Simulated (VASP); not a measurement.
# Be3N2 (R3m) in VASP: single point with r2SCAN

Aim: the single point of Be3N2 with r2SCAN.

All numbers are computed with VASP 6.6.1; they aren't measurements. Logs are shortened: lines on timing, memory, paths and dates and some standing lists are left out, and cuts for length are marked.

## (1) The cell of the first run

The structure is trigonal, space group R3m (No. 160). The conventional cell has a = 2.836 Å, b = 2.836 Å, c = 14.578 Å, α = 90.00°, β = 90.00°, γ = 120.00°. Within 2.3 Å of Be (site symmetry 3m) lie 4 N at 1.65 to 2.20 Å and 3 Be at 2.23 Å. Be (site symmetry 3m) has 4 N at 1.65 to 1.84 Å and 3 Be at 2.24 Å within 2.3 Å. Within 2.3 Å of Be (site symmetry 3m) lie 4 N at 1.68 to 1.78 Å and 6 Be at 2.23 to 2.24 Å. N (site symmetry 3m) has 5 Be at 1.65 to 1.68 Å within 2.2 Å. Within 2.4 Å of N (site symmetry 3m) lie 7 Be at 1.78 to 2.20 Å.

## (2) Single point, r2SCAN

Contents of POSCAR:

```
Be3N2
1.0
    1.4177778535      0.8185544253      4.8592675958
   -1.4177778535      0.8185544253      4.8592675958
    0.0000000000     -1.6371088507      4.8592675958
Be N
3 2
Direct
    0.8591166440      0.8591166440      0.8591166440
    0.3175928505      0.3175928505      0.3175928505
    0.0888504545      0.0888504545      0.0888504545
    0.2041495412      0.2041495412      0.2041495412
    0.7083915099      0.7083915099      0.7083915099
```

Contents of INCAR.step1:

```
PREC     = Accurate       # precision mode
ENCUT    = 520            # plane-wave cutoff, eV
ISMEAR   = 0              # smearing method
SIGMA    = 0.02           # smearing width, eV
LREAL    = F              # projectors in reciprocal space
LASPH    = T              # aspherical terms in the spheres
NELM     = 80             # most SCF steps
NBANDS   = 16             # bands
GGA      = PE             # functional
ALGO     = Normal         # electronic algorithm
EDIFF    = 1E-4           # SCF threshold, eV
LWAVE    = T              # write WAVECAR
LCHARG   = F              # write CHGCAR
```

Contents of INCAR.step2:

```
PREC     = Accurate       # precision mode
ENCUT    = 520            # plane-wave cutoff, eV
EDIFF    = 1E-7           # SCF threshold, eV
ISMEAR   = 0              # smearing method
SIGMA    = 0.02           # smearing width, eV
LREAL    = F              # projectors in reciprocal space
LASPH    = T              # aspherical terms in the spheres
NELM     = 80             # most SCF steps
ALGO     = Normal         # electronic algorithm
ISIF     = 2              # what is computed and relaxed
LWAVE    = F              # write WAVECAR
LCHARG   = T              # write CHGCAR
METAGGA  = R2SCAN         # meta-GGA
LMIXTAU  = T            
LELF     = T              # ELF
LVHAR    = T            
NBANDS   = 16             # bands
ISTART   = 1
```

Contents of KPOINTS:

```
Automatic mesh
0
Gamma
  17 17 17
```

Potentials or basis: VASP PAW PBE potentials, release 64 (Be, N).

The run is started by

```
> cat potpaw_PBE.64/Be/POTCAR potpaw_PBE.64/N/POTCAR > POTCAR
> cp INCAR.step1 INCAR
> mpirun -np 1 vasp_std > vasp.out
> cp INCAR.step2 INCAR
> mpirun -np 1 vasp_std > vasp.out
```

OUTCAR:

```text
PREC = Accurate
   ENCUT = 520
   EDIFF = 1E-7
   ISMEAR = 0
   LREAL = F
   LASPH = T
   NELM = 80
   ISIF = 2
   METAGGA = R2SCAN
   ISTART = 1

 ion  position               nearest neighbor table
   1  0.859  0.859  0.859-   4 1.65   4 1.65   4 1.65   3 2.23   3 2.23   3 2.23
   2  0.318  0.318  0.318-   4 1.65   5 1.84   5 1.84   5 1.84   3 2.24   3 2.24   3 2.24
   3  0.089  0.089  0.089-   4 1.68   5 1.78   5 1.78   5 1.78   1 2.23   1 2.23   1 2.23   2 2.24
                             2 2.24   2 2.24
   4  0.204  0.204  0.204-   1 1.65   1 1.65   1 1.65   2 1.65   3 1.68
   5  0.708  0.708  0.708-   3 1.78   3 1.78   3 1.78   2 1.84   2 1.84   2 1.84

  LATTYP: Found a trigonal (rhomboedric) cell.
 ALAT       =     5.1276317103
 COS(alpha) =     0.8470981561

  Lattice vectors:

 A1 = (   1.4177778535,   0.8185544253,   4.8592675958)
 A2 = (  -1.4177778535,   0.8185544253,   4.8592675958)
 A3 = (   0.0000000000,  -1.6371088507,   4.8592675958)

Analysis of symmetry for initial positions (statically):
=====================================================================
 Subroutine PRICEL returns:
 Original cell was already a primitive cell.

 Routine SETGRP: Setting up the symmetry group for a
 trigonal (rhombohedral) supercell.

 Subroutine GETGRP returns: Found  6 space group operations
 (whereof  6 operations were pure point group operations)
 out of a pool of 12 trial point group operations.

The static configuration has the point symmetry C_3v.

Analysis of symmetry for dynamics (positions and initial velocities):
=====================================================================
 Subroutine PRICEL returns:
 Original cell was already a primitive cell.

 Routine SETGRP: Setting up the symmetry group for a
 trigonal (rhombohedral) supercell.

 Subroutine GETGRP returns: Found  6 space group operations
 (whereof  6 operations were pure point group operations)
 out of a pool of 12 trial point group operations.

The dynamic configuration has the point symmetry C_3v.

 Subroutine INISYM returns: Found  6 space group operations
 (whereof  6 operations are pure point group operations),
 and found     1 'primitive' translations

----------------------------------------------------------------------------------------

                                     Primitive cell

  volume of cell :      33.8359

  direct lattice vectors                    reciprocal lattice vectors
     1.417777854  0.818554425  4.859267596     0.352664558  0.203610977  0.068597443
    -1.417777854  0.818554425  4.859267596    -0.352664558  0.203610977  0.068597443
     0.000000000 -1.637108851  4.859267596     0.000000000 -0.407221955  0.068597443

  length of vectors
     5.127631710  5.127631710  5.127631710     0.412959235  0.412959235  0.412959235

  position of ions in fractional coordinates (direct lattice)
     0.859116644  0.859116644  0.859116644
     0.317592850  0.317592850  0.317592850
     0.088850454  0.088850454  0.088850454
     0.204149541  0.204149541  0.204149541
     0.708391510  0.708391510  0.708391510

  ion indices of the primitive-cell ions
   primitive index   ion index
                 1           1
                 2           2
                 3           3
                 4           4
                 5           5

----------------------------------------------------------------------------------------

 KPOINTS: Automatic mesh

Automatic generation of k-mesh.
 Grid dimensions read from file:
 generate k-points for:   17   17   17

 Generating k-lattice:

  Cartesian coordinates                     Fractional coordinates (reciprocal lattice)
     0.020744974  0.011977116  0.004035144     0.058823529  0.000000000  0.000000000
    -0.020744974  0.011977116  0.004035144     0.000000000  0.058823529  0.000000000
     0.000000000 -0.023954233  0.004035144     0.000000000  0.000000000  0.058823529

  Length of vectors
     0.024291720  0.024291720  0.024291720

  Shift w.r.t. Gamma in fractional coordinates (k-lattice)
     0.000000000  0.000000000  0.000000000

 Subroutine IBZKPT returns following result:
 ===========================================

 Found    489 irreducible k-points:

 Following reciprocal coordinates:
            Coordinates               Weight
  0.000000  0.000000  0.000000      1.000000
  0.058824  0.000000  0.000000      6.000000
  0.117647 -0.000000  0.000000      6.000000
  0.176471  0.000000  0.000000      6.000000
  0.235294 -0.000000  0.000000      6.000000
  0.294118  0.000000 -0.000000      6.000000
[... 16 lines left out ...]
 -0.176471  0.058824 -0.000000     12.000000
 -0.117647  0.058824  0.000000     12.000000
 [... further k-points ...]
   k-points           NKPTS =    489   k-points in BZ     NKDIM =    489   number of bands    NBANDS=     16
   number of dos      NEDOS =    301   number of ions     NIONS =      5
   total plane-waves  NPLWV =  64000
   dimension x,y,z NGX =    40 NGY =   40 NGZ =   40
   dimension x,y,z NGXF=    80 NGYF=   80 NGZF=   80
   ions per type =               3   2
   NGX,Y,Z   is equivalent  to a cutoff of  12.97, 12.97, 12.97 a.u.
   NGXF,Y,Z  is equivalent  to a cutoff of  25.94, 25.94, 25.94 a.u.
 SYSTEM =  unknown system
   PREC   = accura    normal or accurate (medium, high low for compatibility)
   ISTART =      1    job   : 0-new  1-cont  2-samecut
   ICHARG =      0    charge: 1-file 2-atom 10-const
   ISPIN  =      1    spin polarized calculation?
   LNONCOLLINEAR =      F non collinear calculations
   LSORBIT =      F    spin-orbit coupling
   LASPH  =      T    aspherical Exc in radial PAW
   ENCUT  =  520.0 eV  38.22 Ry    6.18 a.u.   9.53  9.53  9.53*2*pi/ulx,y,z
   NELM   =     80;   NELMIN=  2; NELMDL=  0     # of ELM steps
   EDIFF  = 0.1E-06   stopping-criterion for ELM
   LREAL  =      F    real-space projection
   EDIFFG = 0.1E-05   stopping-criterion for IOM
   NSW    =      0    number of steps for IOM
   IBRION =     -1    ionic relax: 0-MD 1-quasi-New 2-CG
   NFREE  =      0    steps in history (QN), initial steepest desc. (CG)
   ISIF   =      2    stress and relaxation
   ISYM   =      2    0-nonsym 1-usesym 2-fastsym
   POTIM  = 0.5000    time-step for ionic-motion
   TEBEG  =    0.0;   TEEND  =   0.0 temperature during run
   PSTRESS=    0.0 pullay stress
   NELECT =      16.0000    total number of electrons
   NUPDOWN=      -1.0000    fix difference up-down
   EMIN   =  10.00;   EMAX   =-10.00  energy-range for DOS
   EFERMI =   0.00;   METHOD = LEGACY
   ISMEAR =     0;   SIGMA  =   0.02  broadening in eV -4-tet -1-fermi 0-gaus
   EFERMI_NEDOS =   21; number of points for ismear=-14 and -15
   IALGO  =     38    algorithm
   IMIX   =      4    mixing-type and parameters
     AMIX     =   0.40;   BMIX     =  1.00
     AMIX_MAG =   1.60;   BMIX_MAG =  1.00
  volume/ion in A,a.u.               =       6.77        45.67
  Fermi-wavevector in a.u.,A,eV,Ry     =   1.275427  2.410207 22.132783  1.626714
  Thomas-Fermi vector in A             =   2.408140
   LORBIT       =      0    0 simple, 1 ext, 2 COOP (PROOUT), +10 PAW based schemes
   METAGGA = R2SCAN    functional components
   LHFCALC =     F    Hartree Fock is set to
   AEXX    =    0.0000 exact exchange contribution
   IVDW    =     0    specifies the selected vdW correction
   LEPSILON=     F    determine dielectric tensor
   LRPA    =     F    only Hartree local field effects (RPA)
 non-spin polarized calculation
 Gauss-broadening in eV      SIGMA  =   0.02
  energy-cutoff  :      520.00
  volume of cell :       33.84
 maximum number of plane-waves:       926
   NGX = 19   NGY = 19   NGZ = 19

 number of electron      15.9999999 magnetization

 Free energy of the ion-electron system (eV)
  ---------------------------------------------------
  ext. energy  EPLUGINS =         0.00000000
  ---------------------------------------------------
  free energy    TOTEN  =       -37.22070097 eV

  energy without entropy =      -37.22070097  energy(sigma->0) =      -37.22070097

 E-fermi :   5.9546     XC(G=0): -11.9043

 val. band max:        5.7850181408   @ k =   0.0000   0.0000   0.0000
 cond. band min:       9.2918827528   @ k =  -0.4706  -0.4706   0.0588
 fundamental gap:      3.5068646121
 Fermi energy:         5.9546400462

 k-point     1 :       0.0000    0.0000    0.0000
  band No.  band energies     occupation
      1     -11.5701      2.00000
      2      -9.3662      2.00000
      3      -1.9632      2.00000
      4       4.6009      2.00000
      5       4.6009      2.00000
      6       5.3345      2.00000
[... 8 lines left out ...]
     15      18.4223      0.00000
     16      19.3415      0.00000

 k-point     2 :       0.0588    0.0000    0.0000
  band No.  band energies     occupation
      1     -11.5181      2.00000
      2      -9.3360      2.00000
      3      -1.8964      2.00000
      4       4.3352      2.00000
      5       4.5196      2.00000
      6       5.3082      2.00000
[... 8 lines left out ...]
     15      18.6017      0.00000
     16      19.8539      0.00000

 k-point     3 :       0.1176   -0.0000    0.0000
  band No.  band energies     occupation
      1     -11.3638      2.00000
      2      -9.2482      2.00000
      3      -1.6982      2.00000
      4       3.6340      2.00000
      5       4.2972      2.00000
      6       4.8622      2.00000
[... 8 lines left out ...]
     15      19.0991      0.00000
     16      20.6288      0.00000

 k-point     4 :       0.1765    0.0000    0.0000
  band No.  band energies     occupation
      1     -11.1126      2.00000
      2      -9.1122      2.00000
      3      -1.3762      2.00000
      4       2.6709      2.00000
      5       3.9865      2.00000
      6       4.0077      2.00000
[... 8 lines left out ...]
     15      19.7831      0.00000
     16      20.5166      0.00000

 k-point     5 :       0.2353   -0.0000    0.0000
  band No.  band energies     occupation
      1     -10.7750      2.00000
      2      -8.9455      2.00000
      3      -0.9503      2.00000
      4       1.6218      2.00000
      5       3.0864      2.00000
      6       3.6470      2.00000
[... 8 lines left out ...]
     15      19.9657      0.00000
     16      20.3811      0.00000

 k-point     6 :       0.2941    0.0000   -0.0000
  band No.  band energies     occupation
      1     -10.3688      2.00000
      2      -8.7770      2.00000
      3      -0.5042      2.00000
      4       0.6894      2.00000
      5       2.2045      2.00000
      6       3.3277      2.00000
[... 8 lines left out ...]
     15      20.0609      0.00000
     16      20.5844      0.00000
[... 267 lines left out ...]
 k-point    21 :      -0.2941    0.0588    0.0000
  band No.  band energies     occupation
      1     -10.1328      2.00000
      2      -8.6639      2.00000
      3      -0.3631      2.00000
      4       0.3808      2.00000
      5       1.7366      2.00000
      6       2.9769      2.00000
[... 8 lines left out ...]
     15      19.8671      0.00000
     16      21.0553      0.00000

 k-point    22 :      -0.2353    0.0588    0.0000
  band No.  band energies     occupation
      1     -10.5580      2.00000
      2      -8.8178      2.00000
      3      -0.7105      2.00000
      4       1.1108      2.00000
      5       2.5360      2.00000
      6       3.2902      2.00000
[... 8 lines left out ...]
     15      19.8621      0.00000
     16      20.8475      0.00000

 k-point    23 :      -0.1765    0.0588   -0.0000
  band No.  band energies     occupation
      1     -10.9277      2.00000
      2      -8.9915      2.00000
      3      -1.1692      2.00000
      4       2.1236      2.00000
      5       3.3886      2.00000
      6       3.6772      2.00000
[... 8 lines left out ...]
     15      20.1750      0.00000
     16      20.3634      0.00000

 k-point    24 :      -0.1176    0.0588    0.0000
  band No.  band energies     occupation
      1     -11.2192      2.00000
      2      -9.1497      2.00000
      3      -1.5350      2.00000
      4       3.1092      2.00000
      5       3.9741      2.00000
      6       4.3264      2.00000
[... 8 lines left out ...]
     15      19.5401      0.00000
     16      20.8514      0.00000

 [... further k-points ...]
[... 5 lines left out ...]
  --------------------------------------------------------------------------------------
  -------------------------------------------------------------------------------------
  Total        0.1465143      0.1465143      0.2136172      0.0000000     -0.0000000      0.0000000
  in kB        6.9376550      6.9376550     10.1150727      0.0000000     -0.0000000      0.0000000
  external PRESSURE =       7.9967943 kB  Pullay stress =       0.0000000 kB

 VOLUME and BASIS-vectors are now :
 -----------------------------------------------------------------------------
  energy-cutoff  :      520.00
  volume of cell :       33.84
      direct lattice vectors                 reciprocal lattice vectors
     1.417777854  0.818554425  4.859267596     0.352664558  0.203610977  0.068597443
    -1.417777854  0.818554425  4.859267596    -0.352664558  0.203610977  0.068597443
     0.000000000 -1.637108851  4.859267596     0.000000000 -0.407221955  0.068597443

 POSITION                                       TOTAL-FORCE (eV/Angst)
 -----------------------------------------------------------------------------------
      0.00000     -0.00000     12.52403         0.000000     -0.000000      0.033844
      0.00000     -0.00000      4.62981         0.000000      0.000000     -0.052328
      0.00000     -0.00000      1.29524         0.000000     -0.000000      0.016825
      0.00000     -0.00000      2.97605         0.000000     -0.000000      0.007408
      0.00000     -0.00000     10.32679         0.000000      0.000000     -0.005748
 -----------------------------------------------------------------------------------
    total drift:                               -0.000000      0.000000     -0.000048

  FREE ENERGIE OF THE ION-ELECTRON SYSTEM (eV)
  ---------------------------------------------------
  free  energy   TOTEN  =       -37.2207009676 eV

  energy  without entropy=      -37.2207009676  energy(sigma->0) =      -37.22070097
```

Wall time 18 min (1 thread of Intel Xeon 6975P-C (Granite Rapids), shared host); peak memory 0.41 GiB.

What came out:

| Property | Result |
| --- | --- |
| Free energy | -37.2207 eV |
| Pressure | 0.8 GPa |
| Largest force | 0.052 eV/Å |
| Band gap on the k mesh | 3.51 eV (least direct gap 4.60 eV) |

Forces on the atoms (eV/Å):
```
Be   0.000  0.000  0.034
Be   0.000  0.000 -0.052
Be   0.000  0.000  0.017
N    0.000  0.000  0.007
N    0.000  0.000 -0.006
```

Levels at points of the mesh, in eV from the valence-band top:
```
           k point  band 4  band 5  band 6  band 7  band 8  band 9  band 10  band 11  band 12  band 13
(0.00, 0.00, 0.00)   -1.18   -1.18   -0.45    0.00    0.00    6.85     8.67     9.29     9.29    11.99
```

Caveat: the PAW data sets were made with another functional, which shifts forces and pressure a little. A k mesh can miss the band edges.
